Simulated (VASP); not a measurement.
# CoIr (P-6m2) in VASP: further runs

Runs on CoIr. Level: PBEsol. Tasks: single point.

Program: VASP 6.6.1. These are calculated values, not measurements. Logs are shortened: lines on timing, memory, paths and dates and some standing lists are left out, and cuts for length are marked.

### Step 1. The cell of the first run

Symmetry: P-6m2, No. 187, hexagonal system. Conventional cell: a = 2.675 Å, b = 2.675 Å, c = 4.103 Å, α = 90.00°, β = 90.00°, γ = 120.00°. Co (site symmetry -6m2) has 6 Ir at 2.57 Å and 6 Co at 2.67 Å within 3.4 Å. Ir (site symmetry -6m2) has 6 Co at 2.57 Å and 6 Ir at 2.67 Å within 3.4 Å.

### Step 2. Single point, PBEsol, collinear spin, zero start

Contents of INCAR:

```
SYSTEM = CoIr
PREC = Accurate
ENCUT = 520
EDIFF = 1E-7
ISMEAR = -1
SIGMA = 0.1
LREAL = .FALSE.
LASPH = .TRUE.
NELM = 150
ALGO = Normal
ISIF = 2
LWAVE = .FALSE.
LCHARG = .FALSE.
ISPIN = 2
MAGMOM = 0 0
LORBIT = 11
NUPDOWN = 0.0
LMAXMIX = 4
GGA = PS
NBANDS = 20
```

Contents of KPOINTS:

```
regular mesh
0
G
  12 12 7
  0 0 0
```

Contents of POSCAR:

```
CoIr
1.0
    2.6746400000      0.0000000000      0.0000000000
   -1.3373200000      2.3163060000      0.0000000000
    0.0000000000      0.0000000000      4.1025210000
Co Ir
1 1
Direct
    0.0000000000      0.0000000000      0.0000000000
    0.6666666667      0.3333333333      0.5000000000
```

Potentials or basis: VASP PAW PBE potentials, release 64 (Co, Ir).

On the command line:

```
$ cat potpaw_PBE.64/Co/POTCAR potpaw_PBE.64/Ir/POTCAR > POTCAR
$ mpirun -np 1 vasp_std > vasp.out
```

OUTCAR:

```text
SYSTEM = CoIr
   PREC = Accurate
   ENCUT = 520
   EDIFF = 1E-7
   ISMEAR = -1
   LREAL = .FALSE.
   LASPH = .TRUE.
   NELM = 150
   ISIF = 2
   ISPIN = 2
   LORBIT = 11
   NUPDOWN = 0.0
   GGA = PS

 ion  position               nearest neighbor table
   1  0.000  0.000  0.000-   2 2.57   2 2.57   2 2.57   2 2.57   2 2.57   2 2.57
   2  0.667  0.333  0.500-   1 2.57   1 2.57   1 2.57   1 2.57   1 2.57   1 2.57

  LATTYP: Found a hexagonal cell.
 ALAT       =     2.6746400000
 C/A-ratio  =     1.5338591362

  Lattice vectors:

 A1 = (   2.6746400000,   0.0000000000,   0.0000000000)
 A2 = (  -1.3373200000,   2.3163060000,   0.0000000000)
 A3 = (   0.0000000000,   0.0000000000,   4.1025210000)

Analysis of symmetry for initial positions (statically):
=====================================================================
 Subroutine PRICEL returns:
 Original cell was already a primitive cell.

 Routine SETGRP: Setting up the symmetry group for a
 hexagonal supercell.

 Subroutine GETGRP returns: Found 12 space group operations
 (whereof 12 operations were pure point group operations)
 out of a pool of 24 trial point group operations.

The static configuration has the point symmetry D_3h.

Analysis of symmetry for dynamics (positions and initial velocities):
=====================================================================
 Subroutine PRICEL returns:
 Original cell was already a primitive cell.

 Routine SETGRP: Setting up the symmetry group for a
 hexagonal supercell.

 Subroutine GETGRP returns: Found 12 space group operations
 (whereof 12 operations were pure point group operations)
 out of a pool of 24 trial point group operations.

The dynamic configuration has the point symmetry D_3h.

Analysis of structural, dynamic, and magnetic symmetry:
=====================================================================
 Subroutine PRICEL returns:
 Original cell was already a primitive cell.

 Routine SETGRP: Setting up the symmetry group for a
 hexagonal supercell.

 Subroutine GETGRP returns: Found 12 space group operations
 (whereof 12 operations were pure point group operations)
 out of a pool of 24 trial point group operations.

The overall configuration has the point symmetry D_3h.

 Subroutine INISYM returns: Found 12 space group operations
 (whereof 12 operations are pure point group operations),
 and found     1 'primitive' translations

----------------------------------------------------------------------------------------

                                     Primitive cell

  volume of cell :      25.4163

  direct lattice vectors                    reciprocal lattice vectors
     2.674640000  0.000000000  0.000000000     0.373882093  0.215860944  0.000000000
    -1.337320000  2.316306000  0.000000000     0.000000000  0.431721888  0.000000000
     0.000000000  0.000000000  4.102521000     0.000000000  0.000000000  0.243752561

  length of vectors
     2.674640000  2.674639839  4.102521000     0.431721862  0.431721888  0.243752561

  position of ions in fractional coordinates (direct lattice)
     0.000000000  0.000000000  0.000000000
     0.666666667  0.333333333  0.500000000

  ion indices of the primitive-cell ions
   primitive index   ion index
                 1           1
                 2           2

----------------------------------------------------------------------------------------

 KPOINTS: regular mesh

Automatic generation of k-mesh.
 Grid dimensions read from file:
 generate k-points for:   12   12    7

 Generating k-lattice:

  Cartesian coordinates                     Fractional coordinates (reciprocal lattice)
     0.031156841  0.017988412  0.000000000     0.083333333  0.000000000  0.000000000
     0.000000000  0.035976824  0.000000000     0.000000000  0.083333333  0.000000000
     0.000000000  0.000000000  0.034821794     0.000000000  0.000000000  0.142857143

  Length of vectors
     0.035976822  0.035976824  0.034821794

  Shift w.r.t. Gamma in fractional coordinates (k-lattice)
     0.000000000  0.000000000  0.000000000

 Subroutine IBZKPT returns following result:
 ===========================================

 Found     76 irreducible k-points:

 Following reciprocal coordinates:
            Coordinates               Weight
  0.000000  0.000000  0.000000      1.000000
  0.083333  0.000000  0.000000      6.000000
  0.166667  0.000000  0.000000      6.000000
  0.250000  0.000000  0.000000      6.000000
  0.333333  0.000000  0.000000      6.000000
  0.416667  0.000000  0.000000      6.000000
[... 16 lines left out ...]
  0.250000  0.000000  0.142857     12.000000
  0.333333  0.000000  0.142857     12.000000
 [... further k-points ...]
   k-points           NKPTS =     76   k-points in BZ     NKDIM =     76   number of bands    NBANDS=     20
   number of dos      NEDOS =    301   number of ions     NIONS =      2
   total plane-waves  NPLWV =  12800
   dimension x,y,z NGX =    20 NGY =   20 NGZ =   32
   dimension x,y,z NGXF=    40 NGYF=   40 NGZF=   64
   ions per type =               1   1
   NGX,Y,Z   is equivalent  to a cutoff of  12.43, 12.43, 12.97 a.u.
   NGXF,Y,Z  is equivalent  to a cutoff of  24.86, 24.86, 25.93 a.u.
 SYSTEM =  CoIr
   PREC   = accura    normal or accurate (medium, high low for compatibility)
   ISTART =      0    job   : 0-new  1-cont  2-samecut
   ICHARG =      2    charge: 1-file 2-atom 10-const
   ISPIN  =      2    spin polarized calculation?
   LNONCOLLINEAR =      F non collinear calculations
   LSORBIT =      F    spin-orbit coupling
   LASPH  =      T    aspherical Exc in radial PAW
   ENCUT  =  520.0 eV  38.22 Ry    6.18 a.u.   4.97  4.97  7.63*2*pi/ulx,y,z
   NELM   =    150;   NELMIN=  2; NELMDL= -5     # of ELM steps
   EDIFF  = 0.1E-06   stopping-criterion for ELM
   LREAL  =      F    real-space projection
   EDIFFG = 0.1E-05   stopping-criterion for IOM
   NSW    =      0    number of steps for IOM
   IBRION =     -1    ionic relax: 0-MD 1-quasi-New 2-CG
   NFREE  =      0    steps in history (QN), initial steepest desc. (CG)
   ISIF   =      2    stress and relaxation
   ISYM   =      2    0-nonsym 1-usesym 2-fastsym
   POTIM  = 0.5000    time-step for ionic-motion
   TEBEG  =    0.0;   TEEND  =   0.0 temperature during run
   PSTRESS=    0.0 pullay stress
   NELECT =      18.0000    total number of electrons
   NUPDOWN=       0.0000    fix difference up-down
   EMIN   =  10.00;   EMAX   =-10.00  energy-range for DOS
   EFERMI =   0.00;   METHOD = LEGACY
   ISMEAR =    -1;   SIGMA  =   0.10  broadening in eV -4-tet -1-fermi 0-gaus
   EFERMI_NEDOS =   21; number of points for ismear=-14 and -15
   IALGO  =     38    algorithm
   IMIX   =      4    mixing-type and parameters
     AMIX     =   0.40;   BMIX     =  1.00
     AMIX_MAG =   1.60;   BMIX_MAG =  1.00
  volume/ion in A,a.u.               =      12.71        85.76
  Fermi-wavevector in a.u.,A,eV,Ry     =   1.459245  2.757574 28.972203  2.129397
  Thomas-Fermi vector in A             =   2.575835
   LORBIT       =     11    0 simple, 1 ext, 2 COOP (PROOUT), +10 PAW based schemes
   GGA     = PS    functional components
   LHFCALC =     F    Hartree Fock is set to
   AEXX    =    0.0000 exact exchange contribution
   IVDW    =     0    specifies the selected vdW correction
   LEPSILON=     F    determine dielectric tensor
   LRPA    =     F    only Hartree local field effects (RPA)
 spin polarized calculation
  energy-cutoff  :      520.00
  volume of cell :       25.42
 maximum number of plane-waves:       705
 NGX is ok and might be reduce to    20
   NGX =  9   NGY =  9   NGZ = 15

 number of electron      18.0000009 magnetization       0.0000000

 number of electron      18.0000009 magnetization      -0.0000000

 Free energy of the ion-electron system (eV)
  ---------------------------------------------------
  ext. energy  EPLUGINS =         0.00000000
  ---------------------------------------------------
  free energy    TOTEN  =       -17.42262081 eV

  energy without entropy =      -17.29562314  energy(sigma->0) =      -17.35912198

 E-fermi :   9.8810     XC(G=0): -13.7645

 val. band max:        9.8644465074   @ k =   0.4167   0.0833   0.0000
 cond. band min:       9.8916680815   @ k =   0.5000   0.0000   0.4286
 fundamental gap:      0.0272215740
 Fermi energy:         9.8810345632

 spin component 1

 k-point     1 :       0.0000    0.0000    0.0000
  band No.  band energies     occupation
      1      -0.3471      1.00000
      2       3.2470      1.00000
      3       6.4502      1.00000
      4       6.4502      1.00000
      5       7.9414      1.00000
      6       8.1356      1.00000
[... 12 lines left out ...]
     19      33.8107      0.00000
     20      33.8107      0.00000
[... 507 lines left out ...]
 k-point    24 :       0.3333    0.0000    0.1429
  band No.  band energies     occupation
      1       2.5810      1.00000
      2       4.2186      1.00000
      3       4.9482      1.00000
      4       6.4195      1.00000
      5       7.1982      1.00000
      6       7.7784      1.00000
[... 12 lines left out ...]
     19      31.2125      0.00000
     20      33.0024      0.00000

 [... further k-points ...]

 spin component 2

 k-point     1 :       0.0000    0.0000    0.0000
  band No.  band energies     occupation
      1      -0.3471      1.00000
      2       3.2470      1.00000
      3       6.4502      1.00000
      4       6.4502      1.00000
      5       7.9414      1.00000
      6       8.1356      1.00000
[... 12 lines left out ...]
     19      33.8107      0.00000
     20      33.8107      0.00000
[... 507 lines left out ...]
 k-point    24 :       0.3333    0.0000    0.1429
  band No.  band energies     occupation
      1       2.5810      1.00000
      2       4.2186      1.00000
      3       4.9482      1.00000
      4       6.4195      1.00000
      5       7.1982      1.00000
      6       7.7784      1.00000
[... 12 lines left out ...]
     19      31.2125      0.00000
     20      33.0024      0.00000

 [... further k-points ...]

------------------------ aborting loop because EDIFF is reached ----------------------------------------

  FORCE on cell =-STRESS in cart. coord.  units (eV):
  Direction    XX          YY          ZZ          XY          YZ          ZX
  --------------------------------------------------------------------------------------
  -------------------------------------------------------------------------------------
  Total       -1.5736679     -1.5736676     -1.8920990     -0.0000000      0.0000000      0.0000000
  in kB      -99.1999805    -99.1999645   -119.2730600     -0.0000000      0.0000000      0.0000000
  external PRESSURE =    -105.8910017 kB  Pullay stress =       0.0000000 kB

 VOLUME and BASIS-vectors are now :
 -----------------------------------------------------------------------------
  energy-cutoff  :      520.00
  volume of cell :       25.42
      direct lattice vectors                 reciprocal lattice vectors
     2.674640000  0.000000000  0.000000000     0.373882093  0.215860944  0.000000000
    -1.337320000  2.316306000  0.000000000     0.000000000  0.431721888  0.000000000
     0.000000000  0.000000000  4.102521000     0.000000000  0.000000000  0.243752561

 POSITION                                       TOTAL-FORCE (eV/Angst)
 -----------------------------------------------------------------------------------
      0.00000      0.00000      0.00000         0.000000     -0.000000      0.000000
      1.33732      0.77210      2.05126        -0.000000      0.000000      0.000000
 -----------------------------------------------------------------------------------
    total drift:                               -0.000000      0.000001      0.000000

  FREE ENERGIE OF THE ION-ELECTRON SYSTEM (eV)
  ---------------------------------------------------
  free  energy   TOTEN  =       -17.4226208125 eV

  energy  without entropy=      -17.2956231425  energy(sigma->0) =      -17.35912198

 total charge

# of ion       s       p       d       tot
------------------------------------------
    1        0.436   0.499   7.297   8.232
    2        0.716   0.755   6.953   8.424
--------------------------------------------------
tot          1.152   1.254  14.250  16.656

 magnetization (x)

# of ion       s       p       d       tot
------------------------------------------
    1        0.000   0.000   0.000   0.000
    2        0.000   0.000   0.000   0.000
--------------------------------------------------
tot          0.000   0.000   0.000   0.000
```

It took 2 min on 1 thread of Intel Xeon 8259CL, shared host; peak memory 0.2 GiB.

Results:

```yaml
Free_energy: -17.4226 eV
Pressure: -10.6 GPa
Net_moment: 0.00 μB per cell
Valence_electrons_inside_the_program's_atomic_spheres: Co 8.23; Ir 8.42
```

Caveat: the cell stands under tension; the PAW data sets were made with another functional, which shifts forces and pressure a little; spin-orbit coupling is left out, which moves the levels of the heavy elements; the total moment is fixed, so each spin has its own Fermi level.

### Step 3. Single point, PBEsol, collinear spin, ferromagnetic start

Contents of INCAR:

```
PREC = Accurate
ENCUT = 520
EDIFF = 1E-6
ISMEAR = -1
SIGMA = 0.1
LREAL = False
LASPH = True
NELM = 150
ALGO = Normal
ISIF = 2
LWAVE = False
LCHARG = False
ISPIN = 2
MAGMOM = 0.91 0.01
LORBIT = 11
NUPDOWN = 0.8
LMAXMIX = 4
GGA = PS
NBANDS = 20
```

Contents of KPOINTS:

```
regular mesh
0
Gamma
  12 12 7
```

POSCAR is that of step 2.

Potentials or basis: VASP PAW PBE potentials, release 64 (Co, Ir).

On the command line:

```
$ cat potpaw_PBE.64/Co/POTCAR potpaw_PBE.64/Ir/POTCAR > POTCAR
$ mpirun -np 1 vasp_std > vasp.out
```

It took 2 min on 1 thread of Intel Xeon 8259CL, shared host; peak memory 0.19 GiB.

The run converged. Its results:

| Property | Result |
| --- | --- |
| Free energy | -17.4706 eV |
| Pressure | -9.4 GPa |
| Net moment | 0.80 μB per cell |
| Site moments | Co +0.81; Ir -0.00 μB |
| Valence electrons inside the program's atomic spheres | Co 8.23; Ir 8.43 |

Stress tensor (GPa, compression positive):
```
 -8.98   0.00   0.00
  0.00  -8.98   0.00
  0.00   0.00 -10.17
```

Caveat: the cell stands under tension; the PAW data sets were made with another functional, which shifts forces and pressure a little; spin-orbit coupling is left out, which moves the levels of the heavy elements; the total moment is fixed, so each spin has its own Fermi level and the state may be an excited one.

### Step 4. Single point, PBEsol, collinear spin, ferromagnetic start

Contents of INCAR:

```
SYSTEM = CoIr
PREC     = Accurate       ! precision mode
ENCUT    = 520            ! plane-wave cutoff, eV
EDIFF    = 1E-6           ! SCF threshold, eV
ISMEAR   = -1             ! smearing method
SIGMA    = 0.1            ! smearing width, eV
LREAL    = .False.        ! projectors in reciprocal space
LASPH    = .True.         ! aspherical terms in the spheres
NELM     = 150            ! most SCF steps
ALGO     = Normal         ! electronic algorithm
ISIF     = 2              ! what is computed and relaxed
LWAVE    = .False.        ! write WAVECAR
LCHARG   = .False.        ! write CHGCAR
ISPIN    = 2              ! spin polarisation
MAGMOM   = 1.51 0.19      ! initial moments
LORBIT   = 11             ! projections on sites
NUPDOWN  = 1.5            ! fixed moment
LMAXMIX  = 4              ! l up to which the mixer works
GGA      = PS             ! functional
NBANDS   = 20             ! bands
```

Contents of KPOINTS:

```
Automatic mesh
0
Gamma
  12 12 7
  0 0 0
```

POSCAR is that of step 3.

On the command line:

```
$ cat potpaw_PBE.64/Co/POTCAR potpaw_PBE.64/Ir/POTCAR > POTCAR
$ mpirun -np 1 vasp_std > vasp.out
```

Wall time 2.1 min (1 thread of Intel Xeon 8259CL, shared host); peak memory 0.2 GiB.

The run converged. Its results:

```yaml
Free_energy: -17.5102 eV
Pressure: -6.5 GPa
Net_moment: 1.50 μB per cell
Site_moments: Co +1.35; Ir +0.16 μB
Valence_electrons_inside_the_program's_atomic_spheres: Co 8.21; Ir 8.45
```

Stress tensor (GPa, compression positive):
```
-7.24  0.00  0.00
 0.00 -7.24  0.00
 0.00  0.00 -5.02
```

Caveat: the cell stands under tension; the PAW data sets were made with another functional, which shifts forces and pressure a little; spin-orbit coupling is left out, which moves the levels of the heavy elements; the total moment is fixed, so each spin has its own Fermi level and the state may be an excited one.

### Step 5. Overview

```csv
spin,fixed moment (μB),pressure (GPa),moment (μB)
"collinear, zero start",0.0,-10.6,0.00
"collinear, ferromagnetic start",0.8,-9.4,0.80
"collinear, ferromagnetic start",1.5,-6.5,1.50
```

Alike in all rows: task single point; level PBEsol; potentials or basis VASP PAW PBE potentials, release 64 (Co, Ir); cell as given; k mesh 12 × 12 × 7; cutoff (eV) 520; smearing fermi-dirac 0.1 eV.

Caveats: the cell stands under tension; the PAW data sets were made with another functional, which shifts forces and pressure a little; spin-orbit coupling is left out, which moves the levels of the heavy elements; the total moment is fixed, so each spin has its own Fermi level and the state may be an excited one (at least some runs); the total moment is fixed, so each spin has its own Fermi level (at least some runs).

Absolute energies hang on the potentials; compare differences alone.
